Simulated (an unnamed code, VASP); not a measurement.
# Cross-check of MoSe2 between VASP and the unnamed code, part 3 of 3

Aim: how closely do two programs agree when they are given the same cell, functional and k mesh? The cell is taken from a series of runs on this material, whose earlier steps may have relaxed, scaled, displaced or heated it; both programs get it as it stands.

VASP 6.6.1 and the unnamed code.

So far: The starting structure; the unnamed code: zone-centre phonons, LDA; VASP: zone-centre phonons, LDA.

## Step 3: VASP: zone-centre phonons, LDA (continued)

Level of this step: LDA, no spin polarisation; plane waves and PAW (Se, Mo_sv) (VASP).

Numbers of over 12 decimals in the logs are rounded to 6 here.

Parts of OUTCAR (step 3):

```text
ion  position               nearest neighbor table
   1  0.333  0.667  0.618-   6 2.50   6 2.50   6 2.50
   2  0.667  0.333  0.118-   5 2.50   5 2.50   5 2.50
   3  0.333  0.667  0.882-   6 2.50   6 2.50   6 2.50
   4  0.667  0.333  0.382-   5 2.50   5 2.50   5 2.50
   5  0.333  0.667  0.250-   2 2.50   4 2.50   2 2.50   4 2.50   2 2.50   4 2.50
   6  0.667  0.333  0.750-   1 2.50   3 2.50   1 2.50   3 2.50   1 2.50   3 2.50

  LATTYP: Found a hexagonal cell.
 ALAT       =     3.2382814412
 C/A-ratio  =     3.8797208811

 Subroutine GETGRP returns: Found 24 space group operations
 (whereof 12 operations were pure point group operations)

The static configuration has the point symmetry D_3d.
 The point group associated with its full space group is D_6h.

 Found     38 irreducible k-points:

   k-points           NKPTS =     38   k-points in BZ     NKDIM =     38   number of bands    NBANDS=     32

   dimension x,y,z NGX =    24 NGY =   24 NGZ =   96
   dimension x,y,z NGXF=    48 NGYF=   48 NGZF=  192

   ENCUT  =  500.0 eV  36.75 Ry    6.06 a.u.   5.90  5.90 22.91*2*pi/ulx,y,z

   NELECT =      52.0000    total number of electrons

 k-points in reciprocal lattice and weights: Automatic mesh
   0.00000000  0.00000000  0.00000000       0.002
   0.08333333 -0.00000000  0.00000000       0.014
   0.16666667 -0.00000000  0.00000000       0.014
   0.25000000  0.00000000  0.00000000       0.014
   0.33333333  0.00000000  0.00000000       0.014
   0.41666667  0.00000000  0.00000000       0.014
   0.50000000  0.00000000  0.00000000       0.007
   0.08333333  0.08333333  0.00000000       0.014
   0.16666667  0.08333333  0.00000000       0.028
[...]
0.33333333  0.25000000  0.33333333       0.056
   0.33333333  0.33333333  0.33333333       0.009

 average (electrostatic) potential at core
       1 -57.4174       2 -57.4174       3 -57.4174       4 -57.4174       5 -74.7047
       6 -74.7047

  Total        1.0861498      1.0861498      1.2152896      0.0000000      0.0000000      0.0000000
[...]
2     0.00000    -1.89911     0.00000
    3    -0.00000     0.00000    -1.27771

 Eigenvectors and eigenvalues of the dynamical matrix
 ----------------------------------------------------

   1 f  =   10.811294 THz    67.929361 2PiTHz  360.625938 cm-1    44.711898 meV
             X         Y         Z           dx          dy          dz
     -0.000000  1.869623  7.763979    -0.000000    0.000000    0.309244
      1.619141  0.934811  1.482165    -0.000000    0.000000   -0.309244
     -0.000000  1.869623 11.081464    -0.000000    0.000000    0.309244
      1.619141  0.934811  4.799650    -0.000000    0.000000   -0.309244
     -0.000000  1.869623  3.140907    -0.000000   -0.000000    0.555640
      1.619141  0.934811  9.422721     0.000000   -0.000000   -0.555640

   2 f  =   10.679475 THz    67.101123 2PiTHz  356.228955 cm-1    44.166742 meV
             X         Y         Z           dx          dy          dz
     -0.000000  1.869623  7.763979    -0.000000   -0.000000   -0.307466
      1.619141  0.934811  1.482165    -0.000000   -0.000000   -0.307466
     -0.000000  1.869623 11.081464    -0.000000   -0.000000   -0.307466
      1.619141  0.934811  4.799650    -0.000000   -0.000000   -0.307466
     -0.000000  1.869623  3.140907    -0.000000   -0.000000    0.557610
      1.619141  0.934811  9.422721     0.000000    0.000000    0.557610

   3 f  =    8.741911 THz    54.927045 2PiTHz  291.598753 cm-1    36.153621 meV
             X         Y         Z           dx          dy          dz
     -0.000000  1.869623  7.763979    -0.000007    0.307408    0.000000
      1.619141  0.934811  1.482165    -0.000007    0.307408   -0.000000
     -0.000000  1.869623 11.081464    -0.000007    0.307408   -0.000000
      1.619141  0.934811  4.799650    -0.000007    0.307408    0.000000
     -0.000000  1.869623  3.140907     0.000013   -0.557675    0.000000
      1.619141  0.934811  9.422721     0.000013   -0.557675    0.000000

   4 f  =    8.741911 THz    54.927045 2PiTHz  291.598753 cm-1    36.153621 meV
             X         Y         Z           dx          dy          dz
     -0.000000  1.869623  7.763979    -0.307408   -0.000007   -0.000000
      1.619141  0.934811  1.482165    -0.307408   -0.000007   -0.000000
     -0.000000  1.869623 11.081464    -0.307408   -0.000007    0.000000
      1.619141  0.934811  4.799650    -0.307408   -0.000007    0.000000
     -0.000000  1.869623  3.140907     0.557675    0.000013   -0.000000
      1.619141  0.934811  9.422721     0.557675    0.000013   -0.000000

   5 f  =    8.731473 THz    54.861461 2PiTHz  291.250577 cm-1    36.110453 meV
             X         Y         Z           dx          dy          dz
     -0.000000  1.869623  7.763979     0.000004   -0.306620    0.000000
      1.619141  0.934811  1.482165    -0.000004    0.306620   -0.000000
     -0.000000  1.869623 11.081464     0.000004   -0.306620   -0.000000
      1.619141  0.934811  4.799650    -0.000004    0.306620    0.000000
     -0.000000  1.869623  3.140907     0.000007   -0.558542   -0.000000
      1.619141  0.934811  9.422721    -0.000007    0.558542   -0.000000

   6 f  =    8.731473 THz    54.861461 2PiTHz  291.250577 cm-1    36.110453 meV
             X         Y         Z           dx          dy          dz
     -0.000000  1.869623  7.763979     0.306620    0.000004    0.000000
      1.619141  0.934811  1.482165    -0.306620   -0.000004    0.000000
     -0.000000  1.869623 11.081464     0.306620    0.000004   -0.000000
      1.619141  0.934811  4.799650    -0.306620   -0.000004   -0.000000
     -0.000000  1.869623  3.140907     0.558542    0.000007    0.000000
      1.619141  0.934811  9.422721    -0.558542   -0.000007    0.000000

   7 f  =    7.505083 THz    47.155828 2PiTHz  250.342626 cm-1    31.038516 meV
             X         Y         Z           dx          dy          dz
     -0.000000  1.869623  7.763979    -0.000000    0.000000   -0.500000
      1.619141  0.934811  1.482165    -0.000000    0.000000   -0.500000
     -0.000000  1.869623 11.081464     0.000000   -0.000000    0.500000
      1.619141  0.934811  4.799650    -0.000000   -0.000000    0.500000
     -0.000000  1.869623  3.140907     0.000000   -0.000000    0.000000
      1.619141  0.934811  9.422721    -0.000000   -0.000000   -0.000000

   8 f  =    7.371967 THz    46.319435 2PiTHz  245.902354 cm-1    30.487993 meV
             X         Y         Z           dx          dy          dz
     -0.000000  1.869623  7.763979    -0.000000   -0.000000    0.500000
      1.619141  0.934811  1.482165    -0.000000   -0.000000   -0.500000
     -0.000000  1.869623 11.081464     0.000000   -0.000000   -0.500000
      1.619141  0.934811  4.799650    -0.000000   -0.000000    0.500000
     -0.000000  1.869623  3.140907     0.000000    0.000000    0.000000
      1.619141  0.934811  9.422721     0.000000   -0.000000    0.000000

   9 f  =    5.188700 THz    32.601564 2PiTHz  173.076406 cm-1    21.458730 meV
             X         Y         Z           dx          dy          dz
     -0.000000  1.869623  7.763979    -0.000017   -0.500000   -0.000000
      1.619141  0.934811  1.482165    -0.000017   -0.500000    0.000000
     -0.000000  1.869623 11.081464     0.000017    0.500000    0.000000
      1.619141  0.934811  4.799650     0.000017    0.500000   -0.000000
     -0.000000  1.869623  3.140907     0.000000    0.000000   -0.000000
      1.619141  0.934811  9.422721     0.000000   -0.000000   -0.000000

  10 f  =    5.188700 THz    32.601564 2PiTHz  173.076406 cm-1    21.458730 meV
             X         Y         Z           dx          dy          dz
     -0.000000  1.869623  7.763979     0.500000   -0.000017   -0.000000
      1.619141  0.934811  1.482165     0.500000   -0.000017   -0.000000
     -0.000000  1.869623 11.081464    -0.500000    0.000017    0.000000
      1.619141  0.934811  4.799650    -0.500000    0.000017    0.000000
     -0.000000  1.869623  3.140907     0.000000   -0.000000   -0.000000
      1.619141  0.934811  9.422721     0.000000   -0.000000   -0.000000

  11 f  =    5.117381 THz    32.153450 2PiTHz  170.697442 cm-1    21.163776 meV
             X         Y         Z           dx          dy          dz
     -0.000000  1.869623  7.763979     0.000014   -0.500000    0.000000
      1.619141  0.934811  1.482165    -0.000014    0.500000    0.000000
     -0.000000  1.869623 11.081464    -0.000014    0.500000   -0.000000
      1.619141  0.934811  4.799650     0.000014   -0.500000   -0.000000
     -0.000000  1.869623  3.140907    -0.000000   -0.000000    0.000000
      1.619141  0.934811  9.422721    -0.000000   -0.000000    0.000000

  12 f  =    5.117381 THz    32.153450 2PiTHz  170.697442 cm-1    21.163776 meV
             X         Y         Z           dx          dy          dz
     -0.000000  1.869623  7.763979     0.500000    0.000014   -0.000000
      1.619141  0.934811  1.482165    -0.500000   -0.000014   -0.000000
     -0.000000  1.869623 11.081464    -0.500000   -0.000014    0.000000
      1.619141  0.934811  4.799650     0.500000    0.000014    0.000000
     -0.000000  1.869623  3.140907    -0.000000   -0.000000    0.000000
      1.619141  0.934811  9.422721    -0.000000    0.000000    0.000000

  13 f  =    1.600752 THz    10.057822 2PiTHz   53.395340 cm-1     6.620175 meV
             X         Y         Z           dx          dy          dz
     -0.000000  1.869623  7.763979     0.000000   -0.000000    0.392897
      1.619141  0.934811  1.482165    -0.000000    0.000000   -0.392897
     -0.000000  1.869623 11.081464     0.000000   -0.000000    0.392897
      1.619141  0.934811  4.799650    -0.000000    0.000000   -0.392897
     -0.000000  1.869623  3.140907    -0.000000    0.000000   -0.437337
      1.619141  0.934811  9.422721     0.000000   -0.000000    0.437337
    [... 43 further lines ...]
     -0.000000  1.869623  3.140907    -0.000000   -0.000000   -0.434823
      1.619141  0.934811  9.422721    -0.000000   -0.000000   -0.434823

 MACROSCOPIC STATIC DIELECTRIC TENSOR IONIC CONTRIBUTION
 ------------------------------------------------------
           0.613016    -0.000000    -0.000000
          -0.000000     0.613016     0.000000
          -0.000000     0.000000     0.185935
 ------------------------------------------------------

 ELASTIC MODULI CONTR FROM IONIC RELAXATION (kBar)
 Direction    XX          YY          ZZ          XY          YZ          ZX
 --------------------------------------------------------------------------------
 XX        -414.4029   -237.4924   -856.3449     -0.0000      0.0000      0.0000
 YY        -237.4924   -414.4029   -856.3449      0.0000      0.0000      0.0000
 ZZ        -856.3449   -856.3449  -2249.8292      0.0000      0.0000      0.0000
 XY          -0.0000      0.0000      0.0000    -88.4553      0.0000     -0.0000
 YZ           0.0000     -0.0000      0.0000      0.0000  -1212.8279      0.0000
 ZX           0.0000      0.0000      0.0000      0.0000      0.0000  -1008.5249
 --------------------------------------------------------------------------------

 PIEZOELECTRIC TENSOR IONIC CONTR  for field in x, y, z        (C/m^2)
          XX          YY          ZZ          XY          YZ          ZX
  --------------------------------------------------------------------------------
  x    -0.00000     0.00000     0.00000     0.00000     0.00000    -0.00000
  y     0.00000    -0.00000     0.00000    -0.00000    -0.00000     0.00000
  z     0.00000    -0.00000    -0.00000     0.00000     0.00000     0.00000
```

This run has no spin polarisation, so a moment on Mo, if there is one, isn't seen. The dielectric response converges more slowly with the mesh than energies do, so tensor and charges may still move on a finer one.

## Step 4: Differences

Known differences besides the potentials themselves: the two LDA forms differ slightly; fixed occupations in the unnamed code, narrow Gaussian smearing in VASP; VASP's response is taken on the typed mesh, the unnamed code refines its own for the field response alone; the data sets hold 92 valence electrons in the unnamed code (on its PAW soft_1 files) and 52 in VASP; the cutoff is 420 eV in the unnamed code and 500 eV in VASP; VASP's log shows a relativistic correction to its local exchange, the unnamed code's none. Total energies have different zeros and are not compared.

Compared:

| quantity | unnamed code | VASP | difference |
| --- | --- | --- | --- |
| ε∞ xx | 17.00 | 17.01 | -0.07 % |
| ε∞ yy | 17.00 | 17.01 | -0.07 % |
| ε∞ zz | 9.54 | 9.58 | -0.40 % |
| Born charge of Se1 (mean of the diagonal) (e) | 0.84 | 0.85 | -0.01 |
| Born charge of Mo5 (mean of the diagonal) (e) | -1.68 | -1.69 | +0.02 |
| optical mode 1 to 2 (cm⁻¹) | 32.4 | 32.2 | +0.2 |
| optical mode 3 (cm⁻¹) | 53.0 | 53.4 | -0.65 % |
| optical mode 4 to 5 (cm⁻¹) | 170.1 | 170.7 | -0.33 % |
| optical mode 6 to 7 (cm⁻¹) | 172.5 | 173.1 | -0.35 % |
| optical mode 8 (cm⁻¹) | 244.2 | 245.9 | -0.70 % |
| optical mode 9 (cm⁻¹) | 248.9 | 250.3 | -0.58 % |
| optical mode 10 to 11 (cm⁻¹) | 290.4 | 291.3 | -0.31 % |
| optical mode 12 to 13 (cm⁻¹) | 290.7 | 291.6 | -0.31 % |
| optical mode 14 (cm⁻¹) | 354.2 | 356.2 | -0.57 % |
| optical mode 15 (cm⁻¹) | 358.3 | 360.6 | -0.63 % |

Modes are paired by rising frequency, not by their patterns, so a pair may set unlike modes beside each other; they are those without the splitting of longitudinal modes.

## Step 5: Outcome

| Item | Value |
| --- | --- |
| r.m.s. difference of the optical zone-centre modes, each program's sorted by frequency (zone-centre phonons, LDA) | 1.1 cm⁻¹ |
| difference in optical mode 8 (zone-centre phonons, LDA) | -0.7 % |

**Reading.** The r.m.s. difference of the optical zone-centre modes, each program's sorted by frequency is 1.1 cm⁻¹ (zone-centre phonons, LDA). The data sets hold unlike numbers of valence electrons (92 in the unnamed code and 52 in VASP), so part of the differences may come from the potentials. Among the rows given in per cent, the largest difference of the zone-centre phonons, LDA pair is in optical mode 8, -0.7 %. How closely two codes agree says nothing of how well the functional describes the real material.

What the underlying runs cost (LDA, MoSe2, 6 atoms, k-mesh 12×12×3), on shared hosts:

| program | run | cutoff | hardware | wall time |
| --- | --- | --- | --- | --- |
| VASP | DFPT phonons and dielectric response | 500 eV | 2 MPI ranks of Intel Xeon Platinum 8581C at 2.10GHz (Emerald Rapids) | not given |
| unnamed code | DFPT phonons | 420 eV | 8 threads of Arm Neoverse V1 | 2.5 min |

[Lines on the potential files, build, host, timing and source positions are cut from VASP's logs without a mark.]

[Logs are printed without paths, hosts, clocks, repeated set-up lines and the standing remarks that a program may print on its own settings, such as how far it seeks lower states.]

[Hosts, paths, dates, database ids (printed as entryN), source tags and the programs' standing remarks are cut or masked in the printed files.]

[VASP runs that did not converge can be left out without a line of their own.]
